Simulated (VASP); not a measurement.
# TePd (P6_3/mmc) in VASP: further runs, part 2 of 2

VASP 6.6.1.

## (3) Relaxation of cell and atoms, PBEsol

This run uses another cell than the first one, of 21.17 Å³/atom.

Input file INCAR:

```
ALGO = Normal ; EDIFF = 1E-6
EDIFFG = -0.002 ; ENCUT = 600
GGA = PS ; IBRION = 2
ISIF = 3 ; ISMEAR = -1
LASPH = T ; LCHARG = F
LREAL = F ; LWAVE = F
NELM = 80 ; NSW = 100
PREC = Accurate ; SIGMA = 0.05
```

Input file KPOINTS:

```
k-points
0
Gamma
  10 10 6
```

Input file POSCAR:

```
TePd
1.0
    4.1521000000      0.0000000000      0.0000000000
   -2.0760500000      3.5958240791      0.0000000000
    0.0000000000      0.0000000000      5.6719000000
Te Pd
2 2
Direct
    0.3333333333      0.6666666667      0.2500000000
    0.6666666667      0.3333333333      0.7500000000
    0.0000000000      0.0000000000      0.0000000000
    0.0000000000      0.0000000000      0.5000000000
```

Potentials or basis: VASP PAW PBE potentials, release 64 (Te, Pd).

The run is started by

```sh
$ cat potpaw_PBE.64/Te/POTCAR potpaw_PBE.64/Pd/POTCAR > POTCAR
$ mpirun -np 1 vasp_std > vasp.out
```

OUTCAR:

```text
EDIFF = 1E-6
   EDIFFG = -0.002
   ENCUT = 600
   GGA = PS
   IBRION = 2
   ISIF = 3
   ISMEAR = -1
   LASPH = T
   LREAL = F
   NELM = 80
   NSW = 100
   PREC = Accurate

 ion  position               nearest neighbor table
   1  0.333  0.667  0.250-   3 2.79   4 2.79   3 2.79   4 2.79   3 2.79   4 2.79
   2  0.667  0.333  0.750-   3 2.79   4 2.79   3 2.79   4 2.79   3 2.79   4 2.79
   3  0.000  0.000  0.000-   1 2.79   2 2.79   2 2.79   1 2.79   2 2.79   1 2.79   4 2.84   4 2.84

   4  0.000  0.000  0.500-   1 2.79   2 2.79   2 2.79   1 2.79   2 2.79   1 2.79   3 2.84   3 2.84

  LATTYP: Found a hexagonal cell.
 ALAT       =     4.1521000000
 C/A-ratio  =     1.3660316466

  Lattice vectors:

 A1 = (   4.1521000000,   0.0000000000,   0.0000000000)
 A2 = (  -2.0760500000,   3.5958240791,   0.0000000000)
 A3 = (   0.0000000000,   0.0000000000,   5.6719000000)

Analysis of symmetry for initial positions (statically):
=====================================================================
 Subroutine PRICEL returns:
 Original cell was already a primitive cell.

 Routine SETGRP: Setting up the symmetry group for a
 hexagonal supercell.

 Subroutine GETGRP returns: Found 24 space group operations
 (whereof 12 operations were pure point group operations)
 out of a pool of 24 trial point group operations.

[... 280 lines left out ...]

[... ionic steps 4 to 9 ...]

--------------------------------------- Ionic step       10  -------------------------------------------

 number of electron      32.0000005 magnetization

------------------------ aborting loop because EDIFF is reached ----------------------------------------
[... 71 lines left out ...]
--------------------------------------- Ionic step       12  -------------------------------------------

 number of electron      32.0000005 magnetization

 Free energy of the ion-electron system (eV)
  ---------------------------------------------------
  ext. energy  EPLUGINS =         0.00000000
  ---------------------------------------------------
  free energy    TOTEN  =       -20.51681439 eV

  energy without entropy =      -20.49751221  energy(sigma->0) =      -20.50716330

 E-fermi :   9.1691     XC(G=0): -11.3221

 val. band max:        9.1487857594   @ k =   0.4000   0.2000   0.0000
 cond. band min:       9.1796754598   @ k =   0.3000  -0.0000   0.5000
 fundamental gap:      0.0308897004
 Fermi energy:         9.1691453715

 k-point     1 :       0.0000    0.0000    0.0000
  band No.  band energies     occupation
      1      -4.3782      2.00000
      2      -1.9063      2.00000
      3       2.6075      2.00000
      4       3.6606      2.00000
      5       3.6606      2.00000
      6       4.6028      2.00000
[... 541 lines left out ...]
     19      13.0420      0.00000
     20      13.3772      0.00000

 [... further k-points ...]

------------------------ aborting loop because EDIFF is reached ----------------------------------------

  FORCE on cell =-STRESS in cart. coord.  units (eV):
  Direction    XX          YY          ZZ          XY          YZ          ZX
  --------------------------------------------------------------------------------------
  -------------------------------------------------------------------------------------
  Total        0.0079354      0.0079354     -0.0072782     -0.0000000      0.0000000      0.0000000
  in kB        0.1513689      0.1513689     -0.1388328     -0.0000000      0.0000000      0.0000000
  external PRESSURE =       0.0546350 kB  Pullay stress =       0.0000000 kB
[... 19 lines left out ...]
  FREE ENERGIE OF THE ION-ELECTRON SYSTEM (eV)
  ---------------------------------------------------
  free  energy   TOTEN  =       -20.5168143937 eV

  energy  without entropy=      -20.4975122097  energy(sigma->0) =      -20.50716330

 reached required accuracy - stopping structural energy minimisation
```

Run time: 14 min. Hardware: 1 thread of Intel Xeon 8259CL, shared host; peak memory 0.32 GiB.

What came out:

* Free energy: -20.5168 eV
* Relaxed volume: 21.00 Å³/atom
* Relaxed cell: a = 4.157 Å, b = 4.157 Å, c = 5.611 Å, α = 90.00°, β = 90.00°, γ = 120.00°
* Space group after relaxing (to 0.1 Å): P6_3/mmc (No. 194)
* Energy gained by relaxing: 1.0 meV/atom
* Ionic steps: 12
* Pressure after relaxing: 0.0 GPa
* Band gap on the k mesh: zero (bands 16 and 17 overlap by 1.34 eV)

The path:
| step | energy change (eV) | largest force (eV/Å) | pressure (GPa) | volume (Å³) |
| --- | --- | --- | --- | --- |
| 1 | 0.0000 | 0.0000 | -0.88 | 84.68 |
| 2 | -0.0012 | 0.0000 | 1.07 | 83.26 |
| 3 | -0.0030 | 0.0000 | 0.22 | 83.87 |
| 4 | -0.0040 | 0.0000 | 0.10 | 83.95 |
| 5 | -0.0042 | 0.0000 | 0.01 | 84.00 |
| 6 | -0.0042 | 0.0000 | 0.03 | 83.99 |
| 7 | -0.0042 | 0.0000 | 0.02 | 83.98 |
| 8 | -0.0041 | 0.0000 | 0.06 | 83.97 |
| 9 | -0.0042 | 0.0000 | 0.03 | 83.98 |
| 10 | -0.0042 | 0.0000 | -0.03 | 84.03 |
| 11 | -0.0042 | 0.0000 | -0.02 | 84.00 |
| 12 | -0.0042 | 0.0000 | 0.01 | 83.99 |

Final structure:
```cif
data_structure
_symmetry_space_group_name_H-M 'P 1'
_symmetry_Int_Tables_number 1
_cell_length_a 4.1575
_cell_length_b 4.1575
_cell_length_c 5.6112
_cell_angle_alpha 90.000
_cell_angle_beta 90.000
_cell_angle_gamma 120.000
_cell_volume 83.99
loop_
_atom_site_label
_atom_site_type_symbol
_atom_site_fract_x
_atom_site_fract_y
_atom_site_fract_z
_atom_site_occupancy
Te1 Te 0.33333 0.66667 0.25000 1
Te2 Te 0.66667 0.33333 0.75000 1
Pd1 Pd 0.00000 0.00000 0.00000 1
Pd2 Pd 0.00000 0.00000 0.50000 1
```

Levels at points of the mesh, in eV from the Fermi level:
| k point | band 13 | band 14 | band 15 | band 16 | band 17 | band 18 | band 19 | band 20 |
| --- | --- | --- | --- | --- | --- | --- | --- | --- |
| (0.00, 0.00, 0.00) | -1.11 | -1.11 | -0.16 | 0.55 | 1.81 | 1.81 | 2.24 | 3.35 |
| (0.50, 0.00, 0.00) | -2.28 | -2.16 | -2.10 | -1.56 | 0.92 | 2.31 | 3.88 | 3.98 |
| (0.00, 0.00, 0.50) | -1.84 | -1.84 | 0.89 | 0.89 | 0.89 | 0.89 | 4.48 | 4.48 |
| (0.50, 0.00, 0.50) | -2.64 | -2.64 | -0.43 | -0.43 | 0.48 | 0.48 | 3.44 | 3.44 |

Caveat: the PAW data sets were made with another functional, which shifts forces and pressure a little; spin-orbit coupling is left out, which moves the levels of the heavy elements.
